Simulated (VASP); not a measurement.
A run of VASP 6.6.1 is set up as follows.

File INCAR:

```
SYSTEM = MgSi2P4
  PREC = Accurate
  ENCUT = 520
  EDIFF = 1E-6
  ISMEAR = 1
  SIGMA = 0.15
  LREAL = .False.
  LASPH = .True.
  NELM = 100
  ALGO = Normal
  ISIF = 2
  LWAVE = .False.
  LCHARG = .False.
  GGA = PE
  NBANDS = 24
```

Contents of KPOINTS:

```
regular mesh
0
Gamma
  3 3 3
  0 0 0
```

Contents of POSCAR:

```
MgSi2P4
1.0
    0.0000000000      5.7294450000      0.0000002800
    5.7294450000      0.0000000000      0.0000002800
    2.8647227500      2.8647227500     -5.0492007200
P Si Mg
4 2 1
Direct
    0.6629997430      0.1417803230      0.2346179705
    0.8556923814      0.8992974775      0.7661001624
    0.0989054699      0.6251005901      0.2346536152
    0.3748055552      0.3361306051      0.7660965395
   -0.0011807026      0.0012930099     -0.0010532360
    0.7482681240      0.2507351168      0.5000120652
    0.2478746767      0.7503334663      0.5008389287
```

Potentials or basis: VASP PAW PBE potentials, release 64 (P, Si, Mg).

The run is started by

```sh
$ cat potpaw_PBE.64/P/POTCAR potpaw_PBE.64/Si/POTCAR potpaw_PBE.64/Mg/POTCAR > POTCAR
$ mpirun -np 1 vasp_std > vasp.out
```

Task: Estimate the pressure.

Result: -2.8 GPa.

Task: Predict the band gap on the k mesh.

Result: None (metal or under the smearing width).

Task: Predict the largest force.

Result: 0.021 eV/Å.

Stress tensor (GPa, compression positive):
```
-2.48  0.02  0.00
 0.02 -2.49  0.00
 0.00  0.00 -3.41
```

Caveat: the k mesh is coarse (spacing up to 0.42 Å⁻¹), so the values aren't converged.

Time and hardware: the PBE single point behind this (7 atoms in its input) took 44 s of wall time on one MPI rank of AMD EPYC 9R45 (Zen 5). The host was shared, so the time is rough.
